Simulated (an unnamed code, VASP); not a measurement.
# Cross-check of V between VASP and the unnamed code, part 2 of 2

One calculation is typed for both programs; each brings its own data sets. How far apart do they land? The two relaxations start from unlike cells of this crystal (the structure described is the unnamed code's start), so only their ends are compared. Other levels of theory on this material are compared in a session of their own.

VASP 6.6.1 and the unnamed code.

So far: The starting structure; the unnamed code: relaxation of cell and atoms, r2SCAN with rVV10.

## 3. VASP: relaxation of cell and atoms, r2SCAN with rVV10

Level of this step: r2SCAN with rVV10, zero-moment start; plane waves and PAW (V_sv) (VASP).

Its own start cell and the same functional, mesh and smearing now go to VASP, with its own data sets.

Lines of VASP's logs that name or quote its potential files are left out.

Input file INCAR:

```
SYSTEM = V
PREC = Accurate
ENCUT = 550
EDIFF = 1E-07
NELM = 200
ISMEAR = -1
SIGMA = 0.05
LREAL = .FALSE.
ALGO = Normal
METAGGA = R2SCAN
LUSE_VDW = .TRUE.
IVDW_NL = 2
BPARAM = 11.95
CPARAM = 0.0093
LASPH = .TRUE.
NBANDS = 13
ISPIN = 2
MAGMOM = -0
LMAXMIX = 4
LORBIT = 11
LWAVE = .FALSE.
LCHARG = .FALSE.
ISIF = 3
IBRION = 2
NSW = 80
EDIFFG = -0.005
GGA_COMPAT = .FALSE.
NELMIN = 4
LMIXTAU = .TRUE.
KPAR = 2
```

Input file POSCAR:

```
V
1.0
   -1.4886645921      1.4886645921      1.4886645921
    1.4886645921     -1.4886645921      1.4886645921
    1.4886645921      1.4886645921     -1.4886645921
V
1
Direct
    0.0000000000      0.0000000000      0.0000000000
```

Input file KPOINTS:

```
Automatic mesh
0
Gamma
15 15 15
0 0 0
```

The projector-augmented-wave data sets are V_sv (PBE family, release 64).

Command:

```bash
mpirun -np 2 vasp_std
```

Numbers of over 12 decimals in the logs are rounded to 6 here.

What it wrote:

```text
[banner, memory and clock lines left out]
running    2 mpi-ranks, on    1 nodes
 distrk:  each k-point on    1 cores,    2 groups
 distr:  one band on    1 cores,    1 groups

 POSCAR found type information on POSCAR V
 POSCAR found :  1 types and       1 ions
|                                                                             |
|               ----> ADVICE to this user running VASP <----                  |
|                                                                             |
|     You have switched on vdW-DFT.                                           |
|     This routine was written and supplied by Jiri Klimes. We recommend      |
|     that you carefully read and cite the following publications:            |
|       J. Klimes, D.R. Bowler, A. Michelides                                 |
|          J. Phys.: Cond Matt. 22 022201 (2010)                              |
|       J. Klimes, D.R. Bowler, A. Michelides                                 |
|          Phys. Rev. B. 83, 195131 (2011)                                    |
|     and references therein.                                                 |
|                                                                             |

|                                                                             |
|               ----> ADVICE to this user running VASP <----                  |
|                                                                             |
|     You enforced a specific xc type in the INCAR file but a different       |
|     [... a line on the potential file left out ...]
|     I HOPE YOU KNOW WHAT YOU ARE DOING!                                     |
|                                                                             |

 LDA part: xc-table for (None), standard interpolation
 POSCAR, INCAR and KPOINTS ok, starting setup
 FFT: planning ... GRIDC
 FFT: planning ... GRID_SOFT
 FFT: planning ... GRID
 WAVECAR not read
 entering main loop
       N       E                     dE             d eps       ncg     rms          rms(c)
Total rVV10 correction in eV:      0.3141205    13.0000165
Total rVV10 correction in eV:      0.3141205    13.0000165
DAV:   1     0.927736337590E+02    0.92774E+02   -0.73242E+03  6245   0.117E+03
DAV:   2    -0.171339755880E+02   -0.10991E+03   -0.10643E+03  6440   0.335E+02
DAV:   3    -0.186132493368E+02   -0.14793E+01   -0.14764E+01  6835   0.449E+01
DAV:   4    -0.186206928540E+02   -0.74435E-02   -0.74433E-02  6900   0.337E+00
DAV:   5    -0.186207844515E+02   -0.91597E-04   -0.91598E-04  6875   0.351E-01    0.235E+01
Total rVV10 correction in eV:      0.2883828    13.0000160
Total rVV10 correction in eV:      0.2883828    13.0000160
DAV:   6    -0.135215007341E+02    0.50993E+01   -0.69012E+00  6460   0.468E+01    0.352E+00
Total rVV10 correction in eV:      0.2905329    13.0000159
Total rVV10 correction in eV:      0.2905329    13.0000159
DAV:   7    -0.138602700663E+02   -0.33877E+00   -0.56480E-01  6260   0.127E+01    0.255E+00
Total rVV10 correction in eV:      0.2849448    13.0000159
Total rVV10 correction in eV:      0.2849448    13.0000159
DAV:   8    -0.138229511839E+02    0.37319E-01   -0.13304E-01  6730   0.628E+00    0.110E+00
Total rVV10 correction in eV:      0.2846369    13.0000159
Total rVV10 correction in eV:      0.2846369    13.0000159
DAV:   9    -0.138542249392E+02   -0.31274E-01   -0.13595E-02  6280   0.156E+00    0.855E-01
Total rVV10 correction in eV:      0.2853767    13.0000159
Total rVV10 correction in eV:      0.2853767    13.0000159
DAV:  10    -0.138509064174E+02    0.33185E-02   -0.74251E-03  6350   0.146E+00    0.117E-01
Total rVV10 correction in eV:      0.2858362    13.0000159
Total rVV10 correction in eV:      0.2858362    13.0000159
DAV:  11    -0.138523543194E+02   -0.14479E-02   -0.19825E-03  6470   0.572E-01    0.193E-01
Total rVV10 correction in eV:      0.2857946    13.0000159
Total rVV10 correction in eV:      0.2857946    13.0000159
DAV:  12    -0.138509920396E+02    0.13623E-02   -0.98634E-04  6400   0.342E-01    0.148E-01
Total rVV10 correction in eV:      0.2856639    13.0000159
Total rVV10 correction in eV:      0.2856639    13.0000159
DAV:  13    -0.138505274082E+02    0.46463E-03   -0.32690E-04  6555   0.305E-01    0.614E-03
Total rVV10 correction in eV:      0.2856597    13.0000159
Total rVV10 correction in eV:      0.2856597    13.0000159
DAV:  14    -0.138505436259E+02   -0.16218E-04   -0.88433E-06  6355   0.364E-02    0.472E-03
Total rVV10 correction in eV:      0.2856528    13.0000159
Total rVV10 correction in eV:      0.2856528    13.0000159
DAV:  15    -0.138505389180E+02    0.47079E-05   -0.24279E-07  7120   0.770E-03    0.138E-03
Total rVV10 correction in eV:      0.2856506    13.0000159
Total rVV10 correction in eV:      0.2856506    13.0000159
DAV:  16    -0.138505387184E+02    0.19964E-06   -0.49888E-08  3420   0.245E-03    0.770E-04
Total rVV10 correction in eV:      0.2856483    13.0000159
Total rVV10 correction in eV:      0.2856483    13.0000159
DAV:  17    -0.138505373260E+02    0.13924E-05   -0.22320E-08  3160   0.268E-03    0.183E-04
Total rVV10 correction in eV:      0.2856485    13.0000159
Total rVV10 correction in eV:      0.2856485    13.0000159
DAV:  18    -0.138505377507E+02   -0.42476E-06   -0.35253E-09  3130   0.955E-04    0.511E-05
Total rVV10 correction in eV:      0.2856486    13.0000159
Total rVV10 correction in eV:      0.2856486    13.0000159
DAV:  19    -0.138505376028E+02    0.14786E-06   -0.37797E-10  3135   0.309E-04    0.608E-05
Total rVV10 correction in eV:      0.2856487    13.0000159
Total rVV10 correction in eV:      0.2856487    13.0000159
DAV:  20    -0.138505377131E+02   -0.11027E-06   -0.22679E-10  3125   0.237E-04    0.437E-05
Total rVV10 correction in eV:      0.2856487    13.0000159
Total rVV10 correction in eV:      0.2856487    13.0000159
DAV:  21    -0.138505376814E+02    0.31686E-07   -0.41507E-11  3120   0.104E-04
Total rVV10 correction in eV:      0.2856486    13.0000159
Total rVV10 correction in eV:      0.2856486    13.0000159
Total rVV10 correction in eV:      0.2856487    13.0000159
Total rVV10 correction in eV:      0.2856487    13.0000159
   1 F= -.13850538E+02 E0= -.13844331E+02  d E =-.138505E+02  mag=     0.0000
 curvature:   0.00 expect dE= 0.000E+00 dE for cont linesearch  0.000E+00
 trial: gam= 0.00000 g(F)=  0.855E-61 g(S)=  0.608E-05 ort = 0.000E+00 (trialstep = 0.100E+01)
 search vector abs. value=  0.608E-05
 bond charge predicted
       N       E                     dE             d eps       ncg     rms          rms(c)
Total rVV10 correction in eV:      0.2856345    13.0000159
Total rVV10 correction in eV:      0.2856345    13.0000159
DAV:   1    -0.138507327113E+02   -0.19500E-03   -0.28011E-03  6250   0.908E-01    0.155E-01
Total rVV10 correction in eV:      0.2858181    13.0000159
Total rVV10 correction in eV:      0.2858181    13.0000159
DAV:   2    -0.138505352322E+02    0.19748E-03   -0.37372E-04  6325   0.342E-01    0.324E-02
Total rVV10 correction in eV:      0.2857935    13.0000159
Total rVV10 correction in eV:      0.2857935    13.0000159
DAV:   3    -0.138505378417E+02   -0.26096E-05   -0.64425E-06  6250   0.293E-02    0.157E-02
Total rVV10 correction in eV:      0.2857674    13.0000159
Total rVV10 correction in eV:      0.2857674    13.0000159
DAV:   4    -0.138505296191E+02    0.82227E-05   -0.10279E-05  6410   0.333E-02    0.609E-03
Total rVV10 correction in eV:      0.2857585    13.0000159
Total rVV10 correction in eV:      0.2857585    13.0000159
DAV:   5    -0.138505377143E+02   -0.80952E-05   -0.51265E-06  6360   0.269E-02    0.278E-03
Total rVV10 correction in eV:      0.2857597    13.0000159
Total rVV10 correction in eV:      0.2857597    13.0000159
DAV:   6    -0.138505350296E+02    0.26847E-05   -0.43946E-07  6270   0.894E-03    0.113E-03
Total rVV10 correction in eV:      0.2857591    13.0000159
Total rVV10 correction in eV:      0.2857591    13.0000159
DAV:   7    -0.138505377201E+02   -0.26905E-05   -0.15102E-07  6242   0.536E-03    0.195E-04
Total rVV10 correction in eV:      0.2857591    13.0000159
Total rVV10 correction in eV:      0.2857591    13.0000159
DAV:   8    -0.138505373263E+02    0.39374E-06   -0.22336E-09  3120   0.609E-04    0.250E-05
Total rVV10 correction in eV:      0.2857591    13.0000159
Total rVV10 correction in eV:      0.2857591    13.0000159
DAV:   9    -0.138505374793E+02   -0.15295E-06   -0.38673E-10  3120   0.315E-04    0.726E-05
Total rVV10 correction in eV:      0.2857591    13.0000159
Total rVV10 correction in eV:      0.2857591    13.0000159
DAV:  10    -0.138505372102E+02    0.26913E-06   -0.16900E-10  3120   0.202E-04    0.525E-06
Total rVV10 correction in eV:      0.2857591    13.0000159
Total rVV10 correction in eV:      0.2857591    13.0000159
DAV:  11    -0.138505373024E+02   -0.92248E-07   -0.12160E-11  3120   0.575E-05
Total rVV10 correction in eV:      0.2857591    13.0000159
Total rVV10 correction in eV:      0.2857591    13.0000159
Total rVV10 correction in eV:      0.2857591    13.0000159
Total rVV10 correction in eV:      0.2857591    13.0000159
   2 F= -.13850537E+02 E0= -.13844314E+02  d E =0.379018E-06  mag=     0.0000
 trial-energy change:    0.000000  1 .order    0.000001   -0.000006    0.000008
 step:   0.4947(harm=  0.4301)  dis= 0.00000  next Energy=   -13.850539 (dE=-0.158E-05)
 bond charge predicted
       N       E                     dE             d eps       ncg     rms          rms(c)
Total rVV10 correction in eV:      0.2857663    13.0000159
Total rVV10 correction in eV:      0.2857663    13.0000159
DAV:   1    -0.138505895927E+02   -0.52383E-04   -0.71458E-04  6250   0.459E-01    0.785E-02
Total rVV10 correction in eV:      0.2856736    13.0000159
Total rVV10 correction in eV:      0.2856736    13.0000159
DAV:   2    -0.138505362340E+02    0.53359E-04   -0.95116E-05  6330   0.173E-01    0.164E-02
Total rVV10 correction in eV:      0.2856860    13.0000159
Total rVV10 correction in eV:      0.2856860    13.0000159
DAV:   3    -0.138505387869E+02   -0.25529E-05   -0.16379E-06  6250   0.148E-02    0.798E-03
Total rVV10 correction in eV:      0.2856992    13.0000159
Total rVV10 correction in eV:      0.2856992    13.0000159
DAV:   4    -0.138505380926E+02    0.69428E-06   -0.26139E-06  6410   0.168E-02    0.309E-03
Total rVV10 correction in eV:      0.2857036    13.0000159
Total rVV10 correction in eV:      0.2857036    13.0000159
DAV:   5    -0.138505387831E+02   -0.69045E-06   -0.13052E-06  6360   0.136E-02    0.141E-03
Total rVV10 correction in eV:      0.2857031    13.0000159
Total rVV10 correction in eV:      0.2857031    13.0000159
DAV:   6    -0.138505402884E+02   -0.15053E-05   -0.10952E-07  5300   0.452E-03    0.591E-04
Total rVV10 correction in eV:      0.2857033    13.0000159
Total rVV10 correction in eV:      0.2857033    13.0000159
DAV:   7    -0.138505390111E+02    0.12772E-05   -0.37306E-08  3170   0.274E-03    0.145E-04
Total rVV10 correction in eV:      0.2857034    13.0000159
Total rVV10 correction in eV:      0.2857034    13.0000159
DAV:   8    -0.138505392052E+02   -0.19403E-06   -0.19319E-09  3120   0.683E-04    0.166E-05
Total rVV10 correction in eV:      0.2857033    13.0000159
Total rVV10 correction in eV:      0.2857033    13.0000159
DAV:   9    -0.138505391945E+02    0.10675E-07   -0.24435E-10  3120   0.231E-04
Total rVV10 correction in eV:      0.2857033    13.0000159
Total rVV10 correction in eV:      0.2857033    13.0000159
Total rVV10 correction in eV:      0.2857033    13.0000159
Total rVV10 correction in eV:      0.2857033    13.0000159
   3 F= -.13850539E+02 E0= -.13844324E+02  d E =-.151307E-05  mag=    -0.0000
 curvature:  -0.21 expect dE=-0.381E-07 dE for cont linesearch -0.381E-07
 trial: gam= 0.00000 g(F)=  0.210E-62 g(S)=  0.180E-06 ort =-0.104E-05 (trialstep = 0.899E+00)
 search vector abs. value=  0.180E-06
 reached required accuracy - stopping structural energy minimisation
```

Hardware: 2 MPI ranks of Intel Xeon Platinum 8375C at 2.90GHz (Ice Lake), shared host.

Parts of OUTCAR (step 3):

```text
ion  position               nearest neighbor table
   1  0.000  0.000  0.000-

  LATTYP: Found a body centered cubic cell.
 ALAT       =     2.9773291842

 Subroutine GETGRP returns: Found 48 space group operations
 (whereof 48 operations were pure point group operations)

The static configuration has the point symmetry O_h .

 Found    120 irreducible k-points:

   k-points           NKPTS =    120   k-points in BZ     NKDIM =    120   number of bands    NBANDS=     13

   dimension x,y,z NGX =    20 NGY =   20 NGZ =   20
   dimension x,y,z NGXF=    40 NGYF=   40 NGZF=   40

   ENCUT  =  550.0 eV  40.42 Ry    6.36 a.u.   4.93  4.93  4.93*2*pi/ulx,y,z

   NELECT =      13.0000    total number of electrons

 k-points in reciprocal lattice and weights: Automatic mesh
   0.00000000  0.00000000  0.00000000       0.000
   0.06666667  0.00000000  0.00000000       0.004
   0.13333333  0.00000000  0.00000000       0.004
   0.20000000  0.00000000  0.00000000       0.004
   0.26666667  0.00000000  0.00000000       0.004
   0.33333333  0.00000000  0.00000000       0.004
   0.40000000  0.00000000  0.00000000       0.004
   0.46666667  0.00000000  0.00000000       0.004
   0.06666667  0.06666667  0.00000000       0.007
[...]
-0.46666667 -0.46666667  0.40000000       0.002
  -0.46666667  0.46666667  0.46666667       0.002

 average (electrostatic) potential at core
       1 -74.7471

 E-fermi :   9.9134

 spin component 1
 k-point     1 :       0.0000    0.0000    0.0000
  band No.  band energies     occupation
      1     -56.3748      1.00000
      2     -28.4916      1.00000
      3     -28.4916      1.00000
      4     -28.4916      1.00000
      5       2.7836      1.00000
      6      10.3992      0.00006
      7      10.3992      0.00006
      8      10.3992      0.00006
      9      12.6330      0.00000
     10      12.6330      0.00000
    ...

 k-point     2 :       0.0667    0.0000    0.0000
  band No.  band energies     occupation
      1     -56.3652      1.00000
      2     -28.5369      1.00000
      3     -28.5052      1.00000
      4     -28.4920      1.00000
      5       2.9753      1.00000
      6      10.3156      0.00032
      7      10.3789      0.00009
      8      10.5348      0.00000
      9      12.5362      0.00000
     10      12.6378      0.00000
    ...

 k-point     3 :       0.1333    0.0000    0.0000
  band No.  band energies     occupation
      1     -56.3382      1.00000
      2     -28.6639      1.00000
      3     -28.5434      1.00000
      4     -28.4930      1.00000
      5       3.5272      1.00000
      6      10.0856      0.03095
      7      10.2821      0.00063
      8      10.9294      0.00000
      9      12.3385      0.00000
     10      12.6568      0.00000
    ...

 k-point     4 :       0.2000    0.0000    0.0000
  band No.  band energies     occupation
    ...
      2     -28.8481      1.00000
      3     -28.5993      1.00000
      4     -28.4945      1.00000
      5       4.3615      1.00000
      6       9.7630      0.95290
      7      10.0656      0.04551
      8      11.5451      0.00000
      9      12.2298      0.00000
     10      12.6998      0.00000
     11      28.3815      0.00000
    ...

 k-point     5 :       0.2667    0.0000    0.0000
  band No.  band energies     occupation
    ...
      3     -28.6630      1.00000
      4     -28.4964      1.00000
      5       5.3127      1.00000
      6       9.4137      0.99995
      7       9.8599      0.74469
      8      12.2859      0.00000
      9      12.3135      0.00000
     10      12.7724      0.00000
     11      26.3266      0.00000
     12      29.0651      0.00000
    ...

 k-point     6 :       0.3333    0.0000    0.0000
  band No.  band energies     occupation
    ...
      2     -29.2504      1.00000
      3     -28.7234      1.00000
      4     -28.4981      1.00000
      5       6.0804      1.00000
      6       9.0979      1.00000
      7       9.9990      0.15277
      8      12.4325      0.00000
      9      12.8669      0.00000
     10      13.1280      0.00000
     11      24.1386      0.00000
    ...

  Total       -0.0011140     -0.0011140     -0.0011140      0.0000000      0.0000000     -0.0000000
  in kB       -0.1351884     -0.1351884     -0.1351884      0.0000000      0.0000000     -0.0000000
  external PRESSURE =      -0.1351884 kB  Pullay stress =       0.0000000 kB

  energy-cutoff  :      550.00
  volume of cell :       13.20
      direct lattice vectors                 reciprocal lattice vectors
    -1.488894767  1.488894767  1.488894767     0.000000000  0.335819570  0.335819570
     1.488894767 -1.488894767  1.488894767     0.335819570  0.000000000  0.335819570
     1.488894767  1.488894767 -1.488894767     0.335819570  0.335819570  0.000000000

 POSITION                                       TOTAL-FORCE (eV/Angst)
 -----------------------------------------------------------------------------------
      0.00000      0.00000      0.00000        -0.000000     -0.000000      0.000000
 -----------------------------------------------------------------------------------
    total drift:                                0.000000     -0.000000      0.000000

  FREE ENERGIE OF THE ION-ELECTRON SYSTEM (eV)
  ---------------------------------------------------
  free  energy   TOTEN  =       -13.8505391945 eV

  energy  without entropy=      -13.8381097493  energy(sigma->0) =      -13.84432447

 reached required accuracy - stopping structural energy minimisation

 total charge
# of ion       s       p       d       tot
------------------------------------------
    1        2.345   6.243   3.068  11.656

 magnetization (x)
# of ion       s       p       d       tot
------------------------------------------
    1       -0.000   0.000  -0.000  -0.000

[... 1 further part left out ...]
```

## 4. Side by side

Known differences besides the potentials themselves: VASP keeps PBE cores, the unnamed code makes them for the functional; the cutoff is 500 eV in the unnamed code and 550 eV in VASP; the unnamed code adds a Pulay correction to the stress that steers its cell, VASP none. Total energies have different zeros and are not compared.

Both answers:

| quantity | unnamed code | VASP | difference |
| --- | --- | --- | --- |
| volume (Å³) | 13.15 | 13.20 | -0.39 % |
| edge a after relaxation, in the typed setting (Å) | 2.575 | 2.579 | -0.13 % |

## 5. Summary of results

| Item | Value |
| --- | --- |
| difference in volume (relaxation of cell and atoms, r2SCAN with rVV10) | -0.39 % |

The difference in volume is -0.39 % (relaxation of cell and atoms, r2SCAN with rVV10), within the 1.2 % picked in this series as the mark of a large difference, as far as the stopping tolerances let one tell. 3 further pairs of this series are not shown here. Such differences can come from data sets, numerical settings and the points named under the comparisons, not from the functional's error against experiment.

[Lines on the potential files, build, host, timing and source positions are cut from VASP's logs without a mark.]

[Logs are printed without paths, hosts, clocks, repeated set-up lines and the standing remarks that a program may print on its own settings, such as how far it seeks lower states.]

[Hosts, paths, dates, database ids (printed as entryN), source tags and the programs' standing remarks are cut or masked in the printed files.]

[VASP runs that did not converge can be left out without a line of their own.]
